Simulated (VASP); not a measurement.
# TiOs (Pm-3m) in VASP: elastic constants with r2SCAN

Aim: the elastic constants of TiOs with r2SCAN.

All numbers are computed with VASP 6.6.1; they aren't measurements. Logs are shortened: lines on timing, memory, paths and dates and some standing lists are left out, and cuts for length are marked.

## (1) The cell of the first run

The structure is cubic, space group Pm-3m (No. 221). The conventional cell has a = 3.081 Å, b = 3.081 Å, c = 3.081 Å, α = 90.00°, β = 90.00°, γ = 90.00°. Within 3.5 Å of Ti (site symmetry m-3m) lie 8 Os at 2.67 Å and 6 Ti at 3.08 Å. Within 3.5 Å of Os (site symmetry m-3m) lie 8 Ti at 2.67 Å and 6 Os at 3.08 Å.

## (2) Elastic constants, r2SCAN

INCAR reads:

```
SYSTEM = TiOs
ALGO = Normal
EDIFF = 1E-8
ENCUT = 600
IBRION = 6
ISIF = 3
ISMEAR = -1
KPAR = 4
LASPH = .TRUE.
LCHARG = .FALSE.
LMIXTAU = .TRUE.
LREAL = .FALSE.
LWAVE = .FALSE.
METAGGA = R2SCAN
NBANDS = 17
NELM = 80
NFREE = 2
NSW = 1
POTIM = 0.015
PREC = Accurate
SIGMA = 0.1
```

KPOINTS reads:

```
k-points
0
G
  14 14 14
  0 0 0
```

POSCAR reads:

```
TiOs
1.0
    3.0807411518      0.0000000000      0.0000000000
    0.0000000000      3.0807411518      0.0000000000
    0.0000000000      0.0000000000      3.0807411518
Ti Os
1 1
Direct
    0.5000000000      0.5000000000      0.5000000000
    0.0000000000      0.0000000000      0.0000000000
```

Potentials or basis: VASP PAW PBE potentials, release 64 (Ti_sv, Os).

On the command line:

```console
cat potpaw_PBE.64/Ti_sv/POTCAR potpaw_PBE.64/Os/POTCAR > POTCAR
mpirun -np 4 vasp_std > vasp.out
```

OUTCAR:

```text
SYSTEM = TiOs
   EDIFF = 1E-8
   ENCUT = 600
   IBRION = 6
   ISIF = 3
   ISMEAR = -1
   LASPH = .TRUE.
   LREAL = .FALSE.
   METAGGA = R2SCAN
   NELM = 80
   NFREE = 2
   NSW = 1
   POTIM = 0.015
   PREC = Accurate

 ion  position               nearest neighbor table
   1  0.500  0.500  0.500-   2 2.67   2 2.67   2 2.67   2 2.67   2 2.67   2 2.67   2 2.67   2 2.67

   2  0.000  0.000  0.000-   1 2.67   1 2.67   1 2.67   1 2.67   1 2.67   1 2.67   1 2.67   1 2.67

  LATTYP: Found a simple cubic cell.
 ALAT       =     3.0807411518

  Lattice vectors:

 A1 = (   3.0807411518,   0.0000000000,   0.0000000000)
 A2 = (   0.0000000000,   3.0807411518,   0.0000000000)
 A3 = (   0.0000000000,   0.0000000000,   3.0807411518)

Analysis of symmetry for initial positions (statically):
=====================================================================
 Subroutine PRICEL returns:
 Original cell was already a primitive cell.

 Routine SETGRP: Setting up the symmetry group for a
 simple cubic supercell.

 Subroutine GETGRP returns: Found 48 space group operations
 (whereof 48 operations were pure point group operations)
 out of a pool of 48 trial point group operations.

The static configuration has the point symmetry O_h .

Analysis of symmetry for dynamics (positions and initial velocities):
=====================================================================
 Subroutine PRICEL returns:
 Original cell was already a primitive cell.

 Routine SETGRP: Setting up the symmetry group for a
 simple cubic supercell.

 Subroutine GETGRP returns: Found 48 space group operations
 (whereof 48 operations were pure point group operations)
 out of a pool of 48 trial point group operations.

The dynamic configuration has the point symmetry O_h .

 Subroutine INISYM returns: Found 48 space group operations
 (whereof 48 operations are pure point group operations),
 and found     1 'primitive' translations

----------------------------------------------------------------------------------------

                                     Primitive cell

  volume of cell :      29.2392

  direct lattice vectors                    reciprocal lattice vectors
     3.080741152  0.000000000  0.000000000     0.324597216  0.000000000  0.000000000
     0.000000000  3.080741152  0.000000000     0.000000000  0.324597216  0.000000000
     0.000000000  0.000000000  3.080741152     0.000000000  0.000000000  0.324597216

  length of vectors
     3.080741152  3.080741152  3.080741152     0.324597216  0.324597216  0.324597216

  position of ions in fractional coordinates (direct lattice)
     0.500000000  0.500000000  0.500000000
     0.000000000  0.000000000  0.000000000

  ion indices of the primitive-cell ions
   primitive index   ion index
                 1           1
                 2           2

----------------------------------------------------------------------------------------

 KPOINTS: k-points

Automatic generation of k-mesh.
 Grid dimensions read from file:
[... 105 lines left out ...]

 number of electron      19.9999996 magnetization

 Free energy of the ion-electron system (eV)
  ---------------------------------------------------
  ext. energy  EPLUGINS =         0.00000000
  ---------------------------------------------------
  free energy    TOTEN  =       -67.62817601 eV

  energy without entropy =      -67.61744396  energy(sigma->0) =      -67.62280999

------------------------ aborting loop because EDIFF is reached ----------------------------------------

  FORCE on cell =-STRESS in cart. coord.  units (eV):
  Direction    XX          YY          ZZ          XY          YZ          ZX
  --------------------------------------------------------------------------------------
  -------------------------------------------------------------------------------------
  Total        0.1654722      0.1654722      0.1654722     -0.0000000      0.0000000     -0.0000000
  in kB        9.0671328      9.0671328      9.0671328     -0.0000000      0.0000000     -0.0000000
  external PRESSURE =       9.0671328 kB  Pullay stress =       0.0000000 kB
[... 89 lines left out ...]
  FREE ENERGIE OF THE ION-ELECTRON SYSTEM (eV)
  ---------------------------------------------------
  free  energy   TOTEN  =       -67.6149078931 eV

  energy  without entropy=      -67.6039034670  energy(sigma->0) =      -67.60940568

[... ionic steps 4 to 14 ...]

--------------------------------------- Ionic step       15  -------------------------------------------

 number of electron      19.9999998 magnetization

------------------------ aborting loop because EDIFF is reached ----------------------------------------
[... 67 lines left out ...]
--------------------------------------- Ionic step       17  -------------------------------------------

 number of electron      19.9999997 magnetization

 Free energy of the ion-electron system (eV)
  ---------------------------------------------------
  ext. energy  EPLUGINS =         0.00000000
  ---------------------------------------------------
  free energy    TOTEN  =       -67.62731754 eV

  energy without entropy =      -67.61659237  energy(sigma->0) =      -67.62195495

 E-fermi :   9.3433     XC(G=0): -14.2380

 val. band max:        9.2648119726   @ k =   0.0714   0.4286   0.0714
 cond. band min:       9.4169303124   @ k =   0.5000   0.5000   0.1429
 fundamental gap:      0.1521183399
 Fermi energy:         9.3432677273

 k-point     1 :       0.0000    0.0000    0.0000
  band No.  band energies     occupation
      1     -50.0738      2.00000
      2     -25.1671      2.00000
      3     -25.1669      2.00000
      4     -25.1669      2.00000
      5       0.3489      2.00000
      6       3.8905      2.00000
[... 457 lines left out ...]
      4     -25.1530      2.00000
      5       3.1838      2.00000
      6       4.9316      2.00000
[... 9 lines left out ...]
     16      14.6501      0.00000
     17      20.5539      0.00000

 [... further k-points ...]

------------------------ aborting loop because EDIFF is reached ----------------------------------------

  FORCE on cell =-STRESS in cart. coord.  units (eV):
  Direction    XX          YY          ZZ          XY          YZ          ZX
  --------------------------------------------------------------------------------------
  -------------------------------------------------------------------------------------
  Total        0.1680584      0.1694647      0.1694647      0.0000000     -0.0000000     -0.0000000
  in kB        9.2088445      9.2859045      9.2859045      0.0000000     -0.0000000     -0.0000000
  external PRESSURE =       9.2602178 kB  Pullay stress =       0.0000000 kB
[... 17 lines left out ...]
  FREE ENERGIE OF THE ION-ELECTRON SYSTEM (eV)
  ---------------------------------------------------
  free  energy   TOTEN  =       -67.6273175357 eV

  energy  without entropy=      -67.6165923742  energy(sigma->0) =      -67.62195495

 INTERNAL STRAIN TENSORS FROM STRAINED CELLS
 ============================================

 INTERNAL STRAIN TENSOR FOR ION    1 for displacements in x,y,z  (eV/Angst):
          X           Y           Z          XY          YZ          ZX
  --------------------------------------------------------------------------------
  x     0.00000     0.00000     0.00000     0.00000     0.00000     0.00000
  y     0.00000     0.00000     0.00000     0.00000     0.00000     0.00000
  z     0.00000     0.00000     0.00000     0.00000     0.00000     0.00000

 INTERNAL STRAIN TENSORS FROM DISPLACED ATOMS
 ============================================

 INTERNAL STRAIN TENSOR FOR ION    1 for displacements in x,y,z  (eV/Angst):
          X           Y           Z          XY          YZ          ZX
  --------------------------------------------------------------------------------
  x     0.00000     0.00000     0.00000     0.00000     0.00000     0.00000
  y     0.00000     0.00000     0.00000     0.00000     0.00000     0.00000
  z     0.00000     0.00000     0.00000     0.00000     0.00000     0.00000

 INTERNAL STRAIN TENSOR FOR ION    2 for displacements in x,y,z  (eV/Angst):
          X           Y           Z          XY          YZ          ZX
  --------------------------------------------------------------------------------
  x     0.00000     0.00000     0.00000     0.00000     0.00000     0.00000
  y     0.00000     0.00000     0.00000     0.00000     0.00000     0.00000
  z     0.00000     0.00000     0.00000     0.00000     0.00000     0.00000

 Eigenvectors and eigenvalues of the dynamical matrix
 ----------------------------------------------------

   1 f  =    6.967666 THz    43.779135 2PiTHz  232.416309 cm-1    28.815937 meV
             X         Y         Z           dx          dy          dz
      1.540371  1.540371  1.540371    -0.893395   -0.000000    0.000000
      0.000000  0.000000  0.000000     0.449271   -0.000000    0.000000
[... 21 lines left out ...]
   6 f/i=    0.006390 THz     0.040148 2PiTHz    0.213137 cm-1     0.026426 meV
             X         Y         Z           dx          dy          dz
      1.540371  1.540371  1.540371     0.000000    0.000000   -0.449271
      0.000000  0.000000  0.000000     0.000000    0.000000   -0.893395

--------------------------------------------------------------------------------------------------------

 ELASTIC MODULI CONTR FROM IONIC RELAXATION (kBar)
 Direction    XX          YY          ZZ          XY          YZ          ZX
 --------------------------------------------------------------------------------
 XX           0.0000      0.0000      0.0000      0.0000      0.0000      0.0000
 YY           0.0000      0.0000      0.0000      0.0000      0.0000      0.0000
 ZZ           0.0000      0.0000      0.0000      0.0000      0.0000      0.0000
 XY           0.0000      0.0000      0.0000      0.0000      0.0000      0.0000
 YZ           0.0000      0.0000      0.0000      0.0000      0.0000      0.0000
 ZX           0.0000      0.0000      0.0000      0.0000      0.0000      0.0000
 --------------------------------------------------------------------------------

 TOTAL ELASTIC MODULI (kBar)
 Direction    XX          YY          ZZ          XY          YZ          ZX
 --------------------------------------------------------------------------------
 XX        5094.3876   1490.5930   1490.5930      0.0000      0.0000     -0.0000
 YY        1490.5930   5094.3876   1490.5930     -0.0000      0.0000     -0.0000
 ZZ        1490.5930   1490.5930   5094.3876     -0.0000     -0.0000     -0.0000
 XY           0.0000     -0.0000     -0.0000   1275.4146      0.0000      0.0000
 YZ           0.0000      0.0000     -0.0000      0.0000   1275.4146      0.0000
 ZX          -0.0000     -0.0000     -0.0000      0.0000      0.0000   1275.4146
 --------------------------------------------------------------------------------
```

It took 38 min on 4 MPI ranks of Intel Xeon 6975P-C (Granite Rapids), shared host; peak memory 0.86 GiB.

What came out:

| Property | Result |
| --- | --- |
| Elastic constants C11, C12, C44 | 509, 149, 128 GPa |
| Voigt bulk modulus | 269 GPa |
| Highest phonon frequency at Γ | 232 cm⁻¹ |

Phonon frequencies in cm⁻¹ (negative: imaginary):
```csv
q point,frequencies
"(0.000, 0.000, 0.000)",0 0 0 232 232 232
```

Elastic tensor in Voigt notation (GPa, in the Cartesian axes of the cell as first typed):
```
509 149 149   0   0   0
149 509 149   0   0   0
149 149 509   0   0   0
  0   0   0 128   0   0
  0   0   0   0 128   0
  0   0   0   0   0 128
```

Clamped-ion elastic tensor (GPa):
```
509 149 149   0   0   0
149 509 149   0   0   0
149 149 509   0   0   0
  0   0   0 128   0   0
  0   0   0   0 128   0
  0   0   0   0   0 128
```

Caveat: the PAW data sets were made with another functional, which shifts forces and pressure a little; spin-orbit coupling is left out, which moves the levels of the heavy elements.
